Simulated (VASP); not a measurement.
# LaAsRh (I4_1md) in VASP: single point with r2SCAN

Aim: the single point of LaAsRh with r2SCAN.

All numbers are computed with VASP 6.6.1; they aren't measurements. Logs are shortened: lines on timing, memory, paths and dates and some standing lists are left out, and cuts for length are marked.

### Step 1. The cell of the first run

It takes space group I4_1md (No. 109, tetragonal). The conventional cell has a = 4.233 Å, b = 4.233 Å, c = 15.114 Å, α = 90.00°, β = 90.00°, γ = 90.00°. Within 3.4 Å of As (site symmetry 2mm) lie 3 Rh at 2.47 to 2.50 Å and 6 La at 3.23 to 3.32 Å. Rh (site symmetry 2mm) has 3 As at 2.47 to 2.50 Å and 6 La at 3.25 to 3.28 Å within 3.3 Å. La (site symmetry 2mm) has 6 As at 3.23 to 3.32 Å and 6 Rh at 3.25 to 3.28 Å and 8 La at 4.23 to 4.33 Å within 4.4 Å.

### Step 2. Single point, r2SCAN

POSCAR reads:

```
LaAsRh
1.0
    0.0000000000      4.2329310000      0.0000000000
    4.2329310000      0.0000000000      0.0000000000
    2.1164660000      2.1164660000     -7.5570010000
As Rh La
2 2 2
Direct
    0.0000000000      0.0000000000      0.0000000000
    0.7500000000      0.2500000000      0.5000000000
    0.1651100000      0.1651100000      0.6697800000
    0.9151100000      0.4151100000      0.1697800000
    0.5808000000      0.5808000000      0.8384000000
    0.3308000000      0.8308000000      0.3384000000
```

INCAR.step1 reads:

```
SYSTEM = LaAsRh
  PREC = Accurate
  ENCUT = 520
  ISMEAR = -1
  SIGMA = 0.1
  LREAL = .False.
  LASPH = .True.
  NELM = 80
  NBANDS = 40
  GGA = PE
  ALGO = Normal
  EDIFF = 1E-4
  LWAVE = .True.
  LCHARG = .False.
```

INCAR.step2 reads:

```
SYSTEM = LaAsRh
  PREC = Accurate
  ENCUT = 520
  EDIFF = 1E-7
  ISMEAR = -1
  SIGMA = 0.1
  LREAL = .False.
  LASPH = .True.
  NELM = 80
  ALGO = Normal
  ISIF = 2
  LWAVE = .False.
  LCHARG = .False.
  METAGGA = R2SCAN
  LMIXTAU = .True.
  NBANDS = 40
  ISTART = 1
```

KPOINTS reads:

```
Automatic mesh
0
Gamma
  8 8 8
  0 0 0
```

Potentials or basis: VASP PAW PBE potentials, release 64 (As, Rh_pv, La).

The run is started by

```
cat potpaw_PBE.64/As/POTCAR potpaw_PBE.64/Rh_pv/POTCAR potpaw_PBE.64/La/POTCAR > POTCAR
cp INCAR.step1 INCAR
mpirun -np 1 vasp_std > vasp.out
cp INCAR.step2 INCAR
mpirun -np 1 vasp_std > vasp.out
```

OUTCAR:

```text
SYSTEM = LaAsRh
   PREC = Accurate
   ENCUT = 520
   EDIFF = 1E-7
   ISMEAR = -1
   LREAL = .False.
   LASPH = .True.
   NELM = 80
   ISIF = 2
   METAGGA = R2SCAN
   ISTART = 1

 ion  position               nearest neighbor table
   1  0.000  0.000  0.000-   4 2.47   4 2.47   3 2.50   5 3.23   5 3.23   5 3.23   5 3.23
   2  0.750  0.250  0.500-   3 2.47   3 2.47   4 2.50   6 3.23   6 3.23   6 3.23   6 3.23
   3  0.165  0.165  0.670-   2 2.47   2 2.47   1 2.50   5 3.25   5 3.25   5 3.25   5 3.25   6 3.28
                             6 3.28
   4  0.915  0.415  0.170-   1 2.47   1 2.47   2 2.50   6 3.25   6 3.25   6 3.25   6 3.25   5 3.28
                             5 3.28
   5  0.581  0.581  0.838-   1 3.23   1 3.23   1 3.23   1 3.23   3 3.25   3 3.25   3 3.25   3 3.25
                             4 3.28   4 3.28
   6  0.331  0.831  0.338-   2 3.23   2 3.23   2 3.23   2 3.23   4 3.25   4 3.25   4 3.25   4 3.25
                             3 3.28   3 3.28

  LATTYP: Found a body centered tetragonal cell.
 ALAT       =     4.2329310000
 C/A-ratio  =     3.5705760382

  Lattice vectors:

 A1 = (  -2.1164660000,   2.1164650000,   7.5570010000)
 A2 = (   2.1164650000,  -2.1164660000,   7.5570010000)
 A3 = (   2.1164660000,   2.1164660000,  -7.5570010000)

Analysis of symmetry for initial positions (statically):
=====================================================================
 Subroutine PRICEL returns:
 Original cell was already a primitive cell.

 Routine SETGRP: Setting up the symmetry group for a
 body centered tetragonal supercell.

 Subroutine GETGRP returns: Found  8 space group operations
 (whereof  4 operations were pure point group operations)
 out of a pool of 16 trial point group operations.

The static configuration has the point symmetry C_2v.
 The point group associated with its full space group is C_4v.

Analysis of symmetry for dynamics (positions and initial velocities):
=====================================================================
 Subroutine PRICEL returns:
 Original cell was already a primitive cell.

 Routine SETGRP: Setting up the symmetry group for a
 body centered tetragonal supercell.

 Subroutine GETGRP returns: Found  8 space group operations
 (whereof  4 operations were pure point group operations)
 out of a pool of 16 trial point group operations.

The dynamic configuration has the point symmetry C_2v.
 The point group associated with its full space group is C_4v.

 Subroutine INISYM returns: Found  8 space group operations
 (whereof  4 operations are pure point group operations),
 and found     1 'primitive' translations

----------------------------------------------------------------------------------------

                                     Primitive cell

  volume of cell :     135.4041

  direct lattice vectors                    reciprocal lattice vectors
     0.000000000  4.232931000  0.000000000     0.000000000  0.236242925  0.066163828
     4.232931000  0.000000000  0.000000000     0.236242925  0.000000000  0.066163828
     2.116466000  2.116466000 -7.557001000     0.000000000  0.000000000 -0.132327626

  length of vectors
     4.232931000  4.232931000  8.128168353     0.245333185  0.245333185  0.132327626

  position of ions in fractional coordinates (direct lattice)
     0.000000000  0.000000000  0.000000000
     0.750000000  0.250000000  0.500000000
     0.165110000  0.165110000  0.669780000
     0.915110000  0.415110000  0.169780000
     0.580800000  0.580800000  0.838400000
     0.330800000  0.830800000  0.338400000

  ion indices of the primitive-cell ions
   primitive index   ion index
                 1           1
                 2           2
                 3           3
                 4           4
                 5           5
                 6           6

----------------------------------------------------------------------------------------

 KPOINTS: Automatic mesh

Automatic generation of k-mesh.
 Grid dimensions read from file:
 generate k-points for:    8    8    8

 Generating k-lattice:

  Cartesian coordinates                     Fractional coordinates (reciprocal lattice)
     0.000000000  0.029530366  0.008270479     0.125000000  0.000000000  0.000000000
     0.029530366  0.000000000  0.008270479     0.000000000  0.125000000  0.000000000
     0.000000000  0.000000000 -0.016540953     0.000000000  0.000000000  0.125000000

  Length of vectors
     0.030666648  0.030666648  0.016540953

  Shift w.r.t. Gamma in fractional coordinates (k-lattice)
     0.000000000  0.000000000  0.000000000

 Subroutine IBZKPT returns following result:
 ===========================================

 Found     59 irreducible k-points:

 Following reciprocal coordinates:
            Coordinates               Weight
  0.000000  0.000000  0.000000      1.000000
  0.125000  0.000000  0.000000      8.000000
  0.250000  0.000000  0.000000      8.000000
  0.375000  0.000000  0.000000      8.000000
  0.500000  0.000000  0.000000      4.000000
  0.125000  0.125000  0.000000      8.000000
[... 16 lines left out ...]
  0.250000  0.000000  0.125000      4.000000
  0.375000  0.000000  0.125000      8.000000
 [... further k-points ...]
   k-points           NKPTS =     59   k-points in BZ     NKDIM =     59   number of bands    NBANDS=     40
   number of dos      NEDOS =    301   number of ions     NIONS =      6
   total plane-waves  NPLWV =  61440
   dimension x,y,z NGX =    32 NGY =   32 NGZ =   60
   dimension x,y,z NGXF=    64 NGYF=   64 NGZF=  120
   ions per type =               2   2   2
   NGX,Y,Z   is equivalent  to a cutoff of  12.57, 12.57, 12.27 a.u.
   NGXF,Y,Z  is equivalent  to a cutoff of  25.14, 25.14, 24.54 a.u.
 SYSTEM =  LaAsRh
   PREC   = accura    normal or accurate (medium, high low for compatibility)
   ISTART =      1    job   : 0-new  1-cont  2-samecut
   ICHARG =      0    charge: 1-file 2-atom 10-const
   ISPIN  =      1    spin polarized calculation?
   LNONCOLLINEAR =      F non collinear calculations
   LSORBIT =      F    spin-orbit coupling
   LASPH  =      T    aspherical Exc in radial PAW
   ENCUT  =  520.0 eV  38.22 Ry    6.18 a.u.   7.87  7.87 15.11*2*pi/ulx,y,z
   NELM   =     80;   NELMIN=  2; NELMDL=  0     # of ELM steps
   EDIFF  = 0.1E-06   stopping-criterion for ELM
   LREAL  =      F    real-space projection
   EDIFFG = 0.1E-05   stopping-criterion for IOM
   NSW    =      0    number of steps for IOM
   IBRION =     -1    ionic relax: 0-MD 1-quasi-New 2-CG
   NFREE  =      0    steps in history (QN), initial steepest desc. (CG)
   ISIF   =      2    stress and relaxation
   ISYM   =      2    0-nonsym 1-usesym 2-fastsym
   POTIM  = 0.5000    time-step for ionic-motion
   TEBEG  =    0.0;   TEEND  =   0.0 temperature during run
   PSTRESS=    0.0 pullay stress
   NELECT =      62.0000    total number of electrons
   NUPDOWN=      -1.0000    fix difference up-down
   EMIN   =  10.00;   EMAX   =-10.00  energy-range for DOS
   EFERMI =   0.00;   METHOD = LEGACY
   ISMEAR =    -1;   SIGMA  =   0.10  broadening in eV -4-tet -1-fermi 0-gaus
   EFERMI_NEDOS =   21; number of points for ismear=-14 and -15
   IALGO  =     38    algorithm
   IMIX   =      4    mixing-type and parameters
     AMIX     =   0.40;   BMIX     =  1.00
     AMIX_MAG =   1.60;   BMIX_MAG =  1.00
  volume/ion in A,a.u.               =      22.57       152.29
  Fermi-wavevector in a.u.,A,eV,Ry     =   1.261812  2.384480 21.662794  1.592170
  Thomas-Fermi vector in A             =   2.395252
   LORBIT       =      0    0 simple, 1 ext, 2 COOP (PROOUT), +10 PAW based schemes
   METAGGA = R2SCAN    functional components
   LHFCALC =     F    Hartree Fock is set to
   AEXX    =    0.0000 exact exchange contribution
   IVDW    =     0    specifies the selected vdW correction
   LEPSILON=     F    determine dielectric tensor
   LRPA    =     F    only Hartree local field effects (RPA)
 non-spin polarized calculation
  energy-cutoff  :      520.00
  volume of cell :      135.40
 maximum number of plane-waves:      3664
   NGX = 15   NGY = 15   NGZ = 31

 number of electron      61.9999999 magnetization

 Free energy of the ion-electron system (eV)
  ---------------------------------------------------
  ext. energy  EPLUGINS =         0.00000000
  ---------------------------------------------------
  free energy    TOTEN  =      -144.96797117 eV

  energy without entropy =     -144.85545262  energy(sigma->0) =     -144.91171189

 E-fermi :   8.2592     XC(G=0): -11.4783

 val. band max:        8.2590702964   @ k =  -0.1250  -0.2500   0.2500
 cond. band min:       8.2685202725   @ k =   0.1250   0.1250   0.0000
 fundamental gap:      0.0094499760
 Fermi energy:         8.2592161929

 k-point     1 :       0.0000    0.0000    0.0000
  band No.  band energies     occupation
      1     -39.0085      2.00000
      2     -39.0040      2.00000
      3     -38.9978      2.00000
      4     -38.9978      2.00000
      5     -38.7749      2.00000
      6     -38.7749      2.00000
[... 32 lines left out ...]
     39      10.8761      0.00000
     40      10.9378      0.00000

 k-point     2 :       0.1250    0.0000    0.0000
  band No.  band energies     occupation
      1     -39.0083      2.00000
      2     -39.0041      2.00000
      3     -38.9984      2.00000
      4     -38.9978      2.00000
      5     -38.7752      2.00000
      6     -38.7748      2.00000
[... 32 lines left out ...]
     39      10.8914      0.00000
     40      10.9202      0.00000

 k-point     3 :       0.2500    0.0000    0.0000
  band No.  band energies     occupation
      1     -39.0079      2.00000
      2     -39.0044      2.00000
      3     -38.9997      2.00000
      4     -38.9978      2.00000
      5     -38.7759      2.00000
      6     -38.7748      2.00000
[... 853 lines left out ...]
  band No.  band energies     occupation
      1     -39.0080      2.00000
      2     -39.0042      2.00000
      3     -38.9997      2.00000
      4     -38.9978      2.00000
      5     -38.7759      2.00000
      6     -38.7748      2.00000
[... 32 lines left out ...]
     39      10.8978      0.00000
     40      10.9359      0.00000

 k-point    24 :       0.3750    0.0000    0.1250
  band No.  band energies     occupation
      1     -39.0076      2.00000
      2     -39.0046      2.00000
      3     -39.0010      2.00000
      4     -38.9977      2.00000
      5     -38.7765      2.00000
      6     -38.7747      2.00000
[... 32 lines left out ...]
     39      10.8833      0.00000
     40      10.9588      0.00000

 [... further k-points ...]

------------------------ aborting loop because EDIFF is reached ----------------------------------------

  FORCE on cell =-STRESS in cart. coord.  units (eV):
  Direction    XX          YY          ZZ          XY          YZ          ZX
  --------------------------------------------------------------------------------------
  -------------------------------------------------------------------------------------
  Total       -1.9837881     -1.9837881     -2.6813722     -0.0000000      0.0000002      0.0000002
  in kB      -23.4732923    -23.4732923    -31.7274977     -0.0000000      0.0000021      0.0000021
  external PRESSURE =     -26.2246941 kB  Pullay stress =       0.0000000 kB

 VOLUME and BASIS-vectors are now :
 -----------------------------------------------------------------------------
  energy-cutoff  :      520.00
  volume of cell :      135.40
      direct lattice vectors                 reciprocal lattice vectors
     0.000000000  4.232931000  0.000000000     0.000000000  0.236242925  0.066163828
     4.232931000  0.000000000  0.000000000     0.236242925  0.000000000  0.066163828
     2.116466000  2.116466000 -7.557001000     0.000000000  0.000000000 -0.132327626

 POSITION                                       TOTAL-FORCE (eV/Angst)
 -----------------------------------------------------------------------------------
      0.00000      0.00000      0.00000        -0.000000     -0.000000      0.017173
      2.11647      4.23293     -3.77850        -0.000000     -0.000000      0.017173
      2.11647      2.11647     -5.06153         0.000000      0.000000     -0.022940
      2.11647      4.23293     -1.28303         0.000000      0.000000     -0.022940
      4.23293      4.23293     -6.33579        -0.000000     -0.000000      0.005767
      4.23293      2.11647     -2.55729        -0.000000     -0.000000      0.005767
 -----------------------------------------------------------------------------------
    total drift:                                0.000318      0.000318     -0.007815

  FREE ENERGIE OF THE ION-ELECTRON SYSTEM (eV)
  ---------------------------------------------------
  free  energy   TOTEN  =      -144.9679711688 eV

  energy  without entropy=     -144.8554526203  energy(sigma->0) =     -144.91171189
```

Run time: 36 min. Hardware: 1 thread of Intel Xeon Platinum 8488C (Sapphire Rapids), shared host; peak memory 0.5 GiB.

What came out:

```
Free energy            : -144.9680 eV
Pressure               : -2.6 GPa
Largest force          : 0.023 eV/Å
Band gap on the k mesh : zero (bands 31 and 32 overlap by 1.19 eV)
```

Forces in eV/Å, atoms in the order of the input:
```
As   0.000  0.000  0.017
As   0.000  0.000  0.017
Rh   0.000  0.000 -0.023
Rh   0.000  0.000 -0.023
La   0.000  0.000  0.006
La   0.000  0.000  0.006
```

Stress tensor (GPa, compression positive):
```
-2.35  0.00  0.00
 0.00 -2.35  0.00
 0.00  0.00 -3.17
```

Levels at points of the mesh, in eV from the Fermi level:
| k point | band 28 | band 29 | band 30 | band 31 | band 32 | band 33 | band 34 | band 35 |
| --- | --- | --- | --- | --- | --- | --- | --- | --- |
| (0.00, 0.00, 0.00) | -0.77 | -0.77 | 0.39 | 0.44 | 0.44 | 0.78 | 1.08 | 2.29 |
| (0.50, 0.00, 0.00) | -1.25 | -0.90 | -0.84 | -0.26 | 0.93 | 1.01 | 1.66 | 2.05 |
| (0.50, 0.50, 0.00) | -1.47 | -1.27 | -1.27 | -0.59 | -0.59 | 0.56 | 0.56 | 2.54 |
| (0.00, 0.00, 0.50) | -1.12 | -1.12 | -1.12 | 0.60 | 0.60 | 1.17 | 1.17 | 2.44 |

Caveat: the PAW data sets were made with another functional, which shifts forces and pressure a little; spin-orbit coupling is left out, which moves the levels of the heavy elements.
